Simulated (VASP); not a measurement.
# YbTl (Pm-3m) in VASP: electric field gradients with LDA

Aim: the electric field gradients of YbTl with LDA.

Program: VASP 6.6.1. These are calculated values, not measurements. Logs are shortened: lines on timing, memory, paths and dates and some standing lists are left out, and cuts for length are marked.

### Step 1. The cell of the first run

Symmetry: Pm-3m, No. 221, cubic system. The conventional cell has a = 3.808 Å, b = 3.808 Å, c = 3.808 Å, α = 90.00°, β = 90.00°, γ = 90.00°. Within 4.3 Å of Yb (site symmetry m-3m) lie 8 Tl at 3.30 Å and 6 Yb at 3.81 Å. Within 4.3 Å of Tl (site symmetry m-3m) lie 8 Yb at 3.30 Å and 6 Tl at 3.81 Å.

### Step 2. Electric field gradients, LDA (27.60 Å³/atom)

The input, INCAR:

```
PREC = Accurate ; ENCUT = 520
EDIFF = 1E-8 ; ISMEAR = -1
SIGMA = 0.05 ; LREAL = False
LASPH = True ; NELM = 100
ALGO = Normal ; ISIF = 2
LWAVE = False ; LCHARG = False
GGA = CA ; LEFG = True
NBANDS = 26
```

The input, KPOINTS:

```
Automatic mesh
0
Gamma
  9 9 9
```

The input, POSCAR:

```
YbTl
1.0
    3.8077081322      0.0000000000      0.0000000000
    0.0000000000      3.8077081322      0.0000000000
    0.0000000000      0.0000000000      3.8077081322
Yb Tl
1 1
Direct
    0.5000000000      0.5000000000      0.5000000000
    0.0000000000      0.0000000000      0.0000000000
```

Potentials or basis: VASP PAW PBE potentials, release 64 (Yb, Tl_d).

Started as:

```sh
$ cat potpaw_PBE.64/Yb/POTCAR potpaw_PBE.64/Tl_d/POTCAR > POTCAR
$ mpirun -np 1 vasp_std > vasp.out
```

OUTCAR:

```text
PREC = Accurate
   ENCUT = 520
   EDIFF = 1E-8
   ISMEAR = -1
   LREAL = False
   LASPH = True
   NELM = 100
   ISIF = 2
   GGA = CA

 ion  position               nearest neighbor table
   1  0.500  0.500  0.500-   2 3.30   2 3.30   2 3.30   2 3.30   2 3.30   2 3.30   2 3.30   2 3.30

   2  0.000  0.000  0.000-   1 3.30   1 3.30   1 3.30   1 3.30   1 3.30   1 3.30   1 3.30   1 3.30

  LATTYP: Found a simple cubic cell.
 ALAT       =     3.8077081322

  Lattice vectors:

 A1 = (   3.8077081322,   0.0000000000,   0.0000000000)
 A2 = (   0.0000000000,   3.8077081322,   0.0000000000)
 A3 = (   0.0000000000,   0.0000000000,   3.8077081322)

Analysis of symmetry for initial positions (statically):
=====================================================================
 Subroutine PRICEL returns:
 Original cell was already a primitive cell.

 Routine SETGRP: Setting up the symmetry group for a
 simple cubic supercell.

 Subroutine GETGRP returns: Found 48 space group operations
 (whereof 48 operations were pure point group operations)
 out of a pool of 48 trial point group operations.

The static configuration has the point symmetry O_h .

Analysis of symmetry for dynamics (positions and initial velocities):
=====================================================================
 Subroutine PRICEL returns:
 Original cell was already a primitive cell.

 Routine SETGRP: Setting up the symmetry group for a
 simple cubic supercell.

 Subroutine GETGRP returns: Found 48 space group operations
 (whereof 48 operations were pure point group operations)
 out of a pool of 48 trial point group operations.

The dynamic configuration has the point symmetry O_h .

 Subroutine INISYM returns: Found 48 space group operations
 (whereof 48 operations are pure point group operations),
 and found     1 'primitive' translations

----------------------------------------------------------------------------------------

                                     Primitive cell

  volume of cell :      55.2066
[... 118 lines left out ...]
   LEPSILON=     F    determine dielectric tensor
   LRPA    =     F    only Hartree local field effects (RPA)
 non-spin polarized calculation
  energy-cutoff  :      520.00
  volume of cell :       55.21
 maximum number of plane-waves:      1503
   NGX = 15   NGY = 15   NGZ = 15

 number of electron      36.9999981 magnetization

 Free energy of the ion-electron system (eV)
  ---------------------------------------------------
  ext. energy  EPLUGINS =         0.00000000
  ---------------------------------------------------
  free energy    TOTEN  =        -8.13149486 eV

  energy without entropy =       -8.11245553  energy(sigma->0) =       -8.12197520

 E-fermi :   4.4884     XC(G=0): -10.8514

 val. band max:        4.4531577757   @ k =   0.2222   0.2222   0.2222
 cond. band min:       4.4895612790   @ k =   0.3333   0.2222   0.2222
 fundamental gap:      0.0364035033
 Fermi energy:         4.4884483972

 k-point     1 :       0.0000    0.0000    0.0000
  band No.  band energies     occupation
      1     -46.9153      2.00000
      2     -19.4004      2.00000
      3     -19.4004      2.00000
      4     -19.4004      2.00000
      5      -7.0540      2.00000
      6      -7.0540      2.00000
[... 685 lines left out ...]
     25      10.6361      0.00000
     26      12.5294      0.00000

 [... further k-points ...]

------------------------ aborting loop because EDIFF is reached ----------------------------------------

  FORCE on cell =-STRESS in cart. coord.  units (eV):
  Direction    XX          YY          ZZ          XY          YZ          ZX
  --------------------------------------------------------------------------------------
  -------------------------------------------------------------------------------------
  Total       -1.3092452     -1.3092452     -1.3092452      0.0000000      0.0000000     -0.0000000
  in kB      -37.9962389    -37.9962389    -37.9962389      0.0000000      0.0000000     -0.0000000
  external PRESSURE =     -37.9962389 kB  Pullay stress =       0.0000000 kB

 VOLUME and BASIS-vectors are now :
 -----------------------------------------------------------------------------
  energy-cutoff  :      520.00
  volume of cell :       55.21
      direct lattice vectors                 reciprocal lattice vectors
     3.807708132  0.000000000  0.000000000     0.262625171  0.000000000  0.000000000
     0.000000000  3.807708132  0.000000000     0.000000000  0.262625171  0.000000000
     0.000000000  0.000000000  3.807708132     0.000000000  0.000000000  0.262625171

 POSITION                                       TOTAL-FORCE (eV/Angst)
 -----------------------------------------------------------------------------------
      1.90385      1.90385      1.90385         0.000000      0.000000      0.000000
      0.00000      0.00000      0.00000         0.000000      0.000000      0.000000
 -----------------------------------------------------------------------------------
    total drift:                                0.000000      0.000000      0.000000

  FREE ENERGIE OF THE ION-ELECTRON SYSTEM (eV)
  ---------------------------------------------------
  free  energy   TOTEN  =        -8.1314948629 eV

  energy  without entropy=       -8.1124555299  energy(sigma->0) =       -8.12197520

 Electric field gradients (V/A^2)
---------------------------------------------------------------------
 ion       V_xx      V_yy      V_zz      V_xy      V_xz      V_yz
---------------------------------------------------------------------
   1      -0.000    -0.000     0.000    -0.000    -0.000     0.000
   2       0.000     0.000    -0.000     0.000     0.000    -0.000
---------------------------------------------------------------------

 Electric field gradients after diagonalization (V/A^2)
 (convention: |V_zz| > |V_xx| > |V_yy|)
----------------------------------------------------------------------
 ion       V_xx      V_yy      V_zz     asymmetry (V_yy - V_xx)/ V_zz
----------------------------------------------------------------------
   1      -0.000    -0.000     0.000       0.056
   2      -0.000     0.000     0.000       1.216
----------------------------------------------------------------------

           NMR quadrupolar parameters

 Cq : quadrupolar parameter    Cq=e*Q*V_zz/h
 eta: asymmetry parameters     (V_yy - V_xx)/ V_zz
 Q  : nuclear electric quadrupole moment in mb (millibarn)
----------------------------------------------------------------------
 ion       Cq(MHz)       eta       Q (mb)
----------------------------------------------------------------------
   1       0.000       0.056       1.000
   2       0.000       1.216       1.000
----------------------------------------------------------------------
```

It took 74 s on 1 thread of AMD EPYC 7R13 (Zen 3), shared host; peak memory 0.16 GiB.

Results:

```
Free energy                             : -8.1315 eV
Pressure                                : -3.8 GPa
Band gap on the k mesh                  : zero (an odd number of electrons rules out a gap without spin polarisation)
Largest electric field gradient by atom : zero within the noise of the run
```

Caveat: the cell stands under tension; the PAW data sets were made with another functional, which shifts forces and pressure a little; spin-orbit coupling is left out, which moves the levels of the heavy elements. Spin polarisation is off, so any magnetic state and its effect on volume and gap are missing.
